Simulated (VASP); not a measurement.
# Si (Cmce) in VASP: single point with PBE

Aim: the single point of Si with PBE.

Everything below comes from runs of VASP 6.6.1. Logs are shortened: lines on timing, memory, paths and dates and some standing lists are left out, and cuts for length are marked.

## (1) The cell of the first run

Symmetry: Cmce, No. 64, orthorhombic system. Conventional cell: a = 7.969 Å, b = 4.776 Å, c = 4.755 Å, α = 90.00°, β = 90.00°, γ = 90.00°. Within 3.1 Å of Si (site symmetry m) lie 11 Si at 2.32 to 2.52 Å. Si (site symmetry 2) has 12 Si at 2.43 to 3.15 Å within 3.2 Å.

## (2) Single point, PBE

Contents of INCAR:

```
PREC = Accurate
ENCUT = 520
EDIFF = 1E-6
ISMEAR = -1
SIGMA = 0.15
LREAL = F
LASPH = T
NELM = 60
ALGO = Normal
ISIF = 2
LWAVE = F
LCHARG = T
GGA = PE
LELF = T
LVHAR = T
NBANDS = 26
```

Contents of KPOINTS:

```
Automatic mesh
0
Gamma
  6 6 5
```

Contents of POSCAR:

```
Si
1.0
    3.9843000000     -2.3879500000      0.0000000000
    3.9843000000      2.3879500000      0.0000000000
    0.0000000000      0.0000000000      4.7546000000
Si
8
Direct
    0.8280000000      0.1720000000      0.3280000000
    0.6720000000      0.3280000000      0.8280000000
    0.1720000000      0.8280000000      0.6720000000
    0.3280000000      0.6720000000      0.1720000000
    0.2190000000      0.2190000000      0.0000000000
    0.2810000000      0.2810000000      0.5000000000
    0.7810000000      0.7810000000      0.0000000000
    0.7190000000      0.7190000000      0.5000000000
```

Potentials or basis: VASP PAW PBE potentials, release 64 (Si).

Run with:

```
$ cat potpaw_PBE.64/Si/POTCAR > POTCAR
$ mpirun -np 1 vasp_std > vasp.out
```

OUTCAR:

```text
PREC = Accurate
   ENCUT = 520
   EDIFF = 1E-6
   ISMEAR = -1
   LREAL = F
   LASPH = T
   NELM = 60
   ISIF = 2
   GGA = PE

 ion  position               nearest neighbor table
   1  0.828  0.172  0.328-   3 2.32   5 2.48   7 2.48   8 2.48   6 2.48   2 2.49   2 2.49   4 2.50
                             4 2.50   6 2.52   8 2.52   5 3.15   7 3.15
   2  0.672  0.328  0.828-   4 2.32   6 2.48   8 2.48   5 2.48   7 2.48   1 2.49   1 2.49   3 2.50
                             3 2.50   7 2.52   5 2.52   8 3.15   6 3.15
   3  0.172  0.828  0.672-   1 2.32   5 2.48   7 2.48   8 2.48   6 2.48   4 2.49   4 2.49   2 2.50
                             2 2.50   6 2.52   8 2.52   7 3.15   5 3.15
   4  0.328  0.672  0.172-   2 2.32   6 2.48   8 2.48   5 2.48   7 2.48   3 2.49   3 2.49   1 2.50
                             1 2.50   7 2.52   5 2.52   6 3.15   8 3.15
   5  0.219  0.219  0.000-   6 2.43   6 2.43   7 2.44   7 2.44   1 2.48   3 2.48   4 2.48   2 2.48
                             2 2.52   4 2.52   3 3.15   1 3.15
   6  0.281  0.281  0.500-   5 2.43   5 2.43   8 2.44   8 2.44   2 2.48   4 2.48   1 2.48   3 2.48
                             3 2.52   1 2.52   2 3.15   4 3.15
   7  0.781  0.781  0.000-   8 2.43   8 2.43   5 2.44   5 2.44   1 2.48   3 2.48   4 2.48   2 2.48
                             2 2.52   4 2.52   3 3.15   1 3.15
   8  0.719  0.719  0.500-   7 2.43   7 2.43   6 2.44   6 2.44   2 2.48   4 2.48   1 2.48   3 2.48
                             3 2.52   1 2.52   2 3.15   4 3.15

  LATTYP: Found a base centered orthorhombic cell.
 ALAT       =     4.7759000000
 B/A-ratio  =     1.6685022718
 C/A-ratio  =     0.9955401076

  Lattice vectors:

 A1 = (  -3.9843000000,  -2.3879500000,   0.0000000000)
 A2 = (   3.9843000000,  -2.3879500000,   0.0000000000)
 A3 = (   0.0000000000,   0.0000000000,   4.7546000000)

Analysis of symmetry for initial positions (statically):
=====================================================================
 Subroutine PRICEL returns:
 Original cell was already a primitive cell.

 Routine SETGRP: Setting up the symmetry group for a
 base centered orthorhombic supercell.

 Subroutine GETGRP returns: Found  8 space group operations
 (whereof  4 operations were pure point group operations)
 out of a pool of  8 trial point group operations.

The static configuration has the point symmetry C_2h.
 The point group associated with its full space group is D_2h.

Analysis of symmetry for dynamics (positions and initial velocities):
=====================================================================
 Subroutine PRICEL returns:
 Original cell was already a primitive cell.

 Routine SETGRP: Setting up the symmetry group for a
 base centered orthorhombic supercell.

 Subroutine GETGRP returns: Found  8 space group operations
 (whereof  4 operations were pure point group operations)
 out of a pool of  8 trial point group operations.

The dynamic configuration has the point symmetry C_2h.
 The point group associated with its full space group is D_2h.

 Subroutine INISYM returns: Found  8 space group operations
 (whereof  4 operations are pure point group operations),
 and found     1 'primitive' translations

----------------------------------------------------------------------------------------

                                     Primitive cell

  volume of cell :      90.4735

  direct lattice vectors                    reciprocal lattice vectors
     3.984300000 -2.387950000  0.000000000     0.125492558 -0.209384619  0.000000000
     3.984300000  2.387950000  0.000000000     0.125492558  0.209384619  0.000000000
     0.000000000  0.000000000  4.754600000     0.000000000  0.000000000  0.210322635

  length of vectors
     4.645099751  4.645099751  4.754600000     0.244111247  0.244111247  0.210322635

  position of ions in fractional coordinates (direct lattice)
     0.828000000  0.172000000  0.328000000
     0.672000000  0.328000000  0.828000000
     0.172000000  0.828000000  0.672000000
     0.328000000  0.672000000  0.172000000
     0.219000000  0.219000000  0.000000000
     0.281000000  0.281000000  0.500000000
     0.781000000  0.781000000  0.000000000
     0.719000000  0.719000000  0.500000000

  ion indices of the primitive-cell ions
   primitive index   ion index
                 1           1
                 2           2
                 3           3
                 4           4
                 5           5
                 6           6
                 7           7
                 8           8

----------------------------------------------------------------------------------------

 KPOINTS: Automatic mesh

Automatic generation of k-mesh.
 Grid dimensions read from file:
 generate k-points for:    6    6    5

 Generating k-lattice:

  Cartesian coordinates                     Fractional coordinates (reciprocal lattice)
     0.020915426 -0.034897436  0.000000000     0.166666667  0.000000000  0.000000000
     0.020915426  0.034897436  0.000000000     0.000000000  0.166666667  0.000000000
     0.000000000  0.000000000  0.042064527     0.000000000  0.000000000  0.200000000

  Length of vectors
     0.040685208  0.040685208  0.042064527

  Shift w.r.t. Gamma in fractional coordinates (k-lattice)
     0.000000000  0.000000000  0.000000000

 Subroutine IBZKPT returns following result:
 ===========================================

 Found     39 irreducible k-points:

 Following reciprocal coordinates:
            Coordinates               Weight
  0.000000  0.000000  0.000000      1.000000
  0.166667 -0.000000  0.000000      4.000000
  0.333333  0.000000  0.000000      4.000000
  0.500000  0.000000  0.000000      2.000000
  0.166667  0.166667  0.000000      2.000000
  0.333333  0.166667  0.000000      4.000000
[... 16 lines left out ...]
  0.333333  0.333333  0.200000      4.000000
  0.500000  0.333333  0.200000      8.000000
 [... further k-points ...]
   k-points           NKPTS =     39   k-points in BZ     NKDIM =     39   number of bands    NBANDS=     26
   number of dos      NEDOS =    301   number of ions     NIONS =      8
   total plane-waves  NPLWV =  46656
   dimension x,y,z NGX =    36 NGY =   36 NGZ =   36
   dimension x,y,z NGXF=    72 NGYF=   72 NGZF=   72
   ions per type =               8
   NGX,Y,Z   is equivalent  to a cutoff of  12.88, 12.88, 12.59 a.u.
   NGXF,Y,Z  is equivalent  to a cutoff of  25.77, 25.77, 25.18 a.u.
 SYSTEM =  unknown system
   PREC   = accura    normal or accurate (medium, high low for compatibility)
   ISTART =      0    job   : 0-new  1-cont  2-samecut
   ICHARG =      2    charge: 1-file 2-atom 10-const
   ISPIN  =      1    spin polarized calculation?
   LNONCOLLINEAR =      F non collinear calculations
   LSORBIT =      F    spin-orbit coupling
   LASPH  =      T    aspherical Exc in radial PAW
   ENCUT  =  520.0 eV  38.22 Ry    6.18 a.u.   8.64  8.64  8.84*2*pi/ulx,y,z
   NELM   =     60;   NELMIN=  2; NELMDL= -5     # of ELM steps
   EDIFF  = 0.1E-05   stopping-criterion for ELM
   LREAL  =      F    real-space projection
   EDIFFG = 0.1E-04   stopping-criterion for IOM
   NSW    =      0    number of steps for IOM
   IBRION =     -1    ionic relax: 0-MD 1-quasi-New 2-CG
   NFREE  =      0    steps in history (QN), initial steepest desc. (CG)
   ISIF   =      2    stress and relaxation
   ISYM   =      2    0-nonsym 1-usesym 2-fastsym
   POTIM  = 0.5000    time-step for ionic-motion
   TEBEG  =    0.0;   TEEND  =   0.0 temperature during run
   PSTRESS=    0.0 pullay stress
   NELECT =      32.0000    total number of electrons
   NUPDOWN=      -1.0000    fix difference up-down
   EMIN   =  10.00;   EMAX   =-10.00  energy-range for DOS
   EFERMI =   0.00;   METHOD = LEGACY
   ISMEAR =    -1;   SIGMA  =   0.15  broadening in eV -4-tet -1-fermi 0-gaus
   EFERMI_NEDOS =   21; number of points for ismear=-14 and -15
   IALGO  =     38    algorithm
   IMIX   =      4    mixing-type and parameters
     AMIX     =   0.40;   BMIX     =  1.00
     AMIX_MAG =   1.60;   BMIX_MAG =  1.00
  volume/ion in A,a.u.               =      11.31        76.32
  Fermi-wavevector in a.u.,A,eV,Ry     =   1.157758  2.187845 18.237294  1.340403
  Thomas-Fermi vector in A             =   2.294366
   LORBIT       =      0    0 simple, 1 ext, 2 COOP (PROOUT), +10 PAW based schemes
   GGA     = PE    functional components
   LHFCALC =     F    Hartree Fock is set to
   AEXX    =    0.0000 exact exchange contribution
   IVDW    =     0    specifies the selected vdW correction
   LEPSILON=     F    determine dielectric tensor
   LRPA    =     F    only Hartree local field effects (RPA)
 non-spin polarized calculation
  energy-cutoff  :      520.00
  volume of cell :       90.47
 maximum number of plane-waves:      2463
 NGX is ok and might be reduce to    36
   NGX = 17   NGY = 17   NGZ = 17

 number of electron      32.0000001 magnetization

 Free energy of the ion-electron system (eV)
  ---------------------------------------------------
  ext. energy  EPLUGINS =         0.00000000
  ---------------------------------------------------
  free energy    TOTEN  =       -37.31916090 eV

  energy without entropy =      -37.13822450  energy(sigma->0) =      -37.22869270

 E-fermi :  13.6762     XC(G=0): -12.2011

 val. band max:       13.6750841600   @ k =   0.1667   0.1667   0.0000
 cond. band min:      13.7457556673   @ k =   0.1667  -0.0000   0.0000
 fundamental gap:      0.0706715073
 Fermi energy:        13.6762358209

 k-point     1 :       0.0000    0.0000    0.0000
  band No.  band energies     occupation
      1      -3.2031      2.00000
      2       2.8814      2.00000
      3       3.3226      2.00000
      4       4.7522      2.00000
      5       5.3551      2.00000
      6       5.3880      2.00000
[... 18 lines left out ...]
     25      21.6127      0.00000
     26      21.7461      0.00000

 k-point     2 :       0.1667   -0.0000    0.0000
  band No.  band energies     occupation
      1      -2.9632      2.00000
      2       2.6590      2.00000
      3       3.1364      2.00000
      4       3.5519      2.00000
      5       4.2040      2.00000
      6       4.4976      2.00000
[... 18 lines left out ...]
     25      21.6805      0.00000
[... 608 lines left out ...]
     25      18.9930      0.00000
     26      20.1662      0.00000

 k-point    24 :       0.5000    0.3333    0.2000
  band No.  band energies     occupation
      1      -1.2117      2.00000
      2       0.3458      2.00000
      3       1.4608      2.00000
      4       2.5535      2.00000
      5       4.0745      2.00000
      6       5.1520      2.00000
[... 18 lines left out ...]
     25      18.8997      0.00000
     26      19.4115      0.00000

 [... further k-points ...]
[... 5 lines left out ...]
  --------------------------------------------------------------------------------------
  -------------------------------------------------------------------------------------
  Total       22.8757762     23.4816359     23.7787447      0.0000000      0.0000000      0.0000000
  in kB      405.1027382    415.8317917    421.0932341      0.0000000      0.0000000      0.0000000
  external PRESSURE =     414.0092546 kB  Pullay stress =       0.0000000 kB

 VOLUME and BASIS-vectors are now :
 -----------------------------------------------------------------------------
  energy-cutoff  :      520.00
  volume of cell :       90.47
      direct lattice vectors                 reciprocal lattice vectors
     3.984300000 -2.387950000  0.000000000     0.125492558 -0.209384619  0.000000000
     3.984300000  2.387950000  0.000000000     0.125492558  0.209384619  0.000000000
     0.000000000  0.000000000  4.754600000     0.000000000  0.000000000  0.210322635

 POSITION                                       TOTAL-FORCE (eV/Angst)
 -----------------------------------------------------------------------------------
      3.98430     -1.56650      1.55951         0.000000      0.205795     -0.191266
      3.98430     -0.82145      3.93681         0.000000     -0.205795     -0.191266
      3.98430      1.56650      3.19509         0.000000     -0.205795      0.191266
      3.98430      0.82145      0.81779         0.000000      0.205795      0.191266
      1.74512      0.00000      0.00000        -0.168838     -0.000000     -0.000000
      2.23918      0.00000      2.37730         0.168838     -0.000000      0.000000
      6.22348      0.00000      0.00000         0.168838     -0.000000      0.000000
      5.72942      0.00000      2.37730        -0.168838     -0.000000     -0.000000
 -----------------------------------------------------------------------------------
    total drift:                               -0.000000     -0.000000     -0.000000

  FREE ENERGIE OF THE ION-ELECTRON SYSTEM (eV)
  ---------------------------------------------------
  free  energy   TOTEN  =       -37.3191608989 eV

  energy  without entropy=      -37.1382244955  energy(sigma->0) =      -37.22869270
```

Wall time 67 s (1 thread of Intel Xeon Platinum 8259CL at 2.50GHz (Skylake/Cascade Lake), shared host); peak memory 0.22 GiB.

Results:

```
Free energy            : -37.3192 eV
Pressure               : 41.4 GPa
Largest force          : 0.281 eV/Å
Band gap on the k mesh : zero (band 16 reaches 15.65 eV, above the bottom of band 17 at 11.93 eV)
```

Forces in eV/Å, atoms in the order of the input:
```
Si   0.000  0.206 -0.191
Si   0.000 -0.206 -0.191
Si   0.000 -0.206  0.191
Si   0.000  0.206  0.191
Si  -0.169  0.000  0.000
Si   0.169  0.000  0.000
Si   0.169  0.000  0.000
Si  -0.169  0.000  0.000
```

Stress tensor (GPa, compression positive):
```
40.51  0.00  0.00
 0.00 41.58  0.00
 0.00  0.00 42.11
```
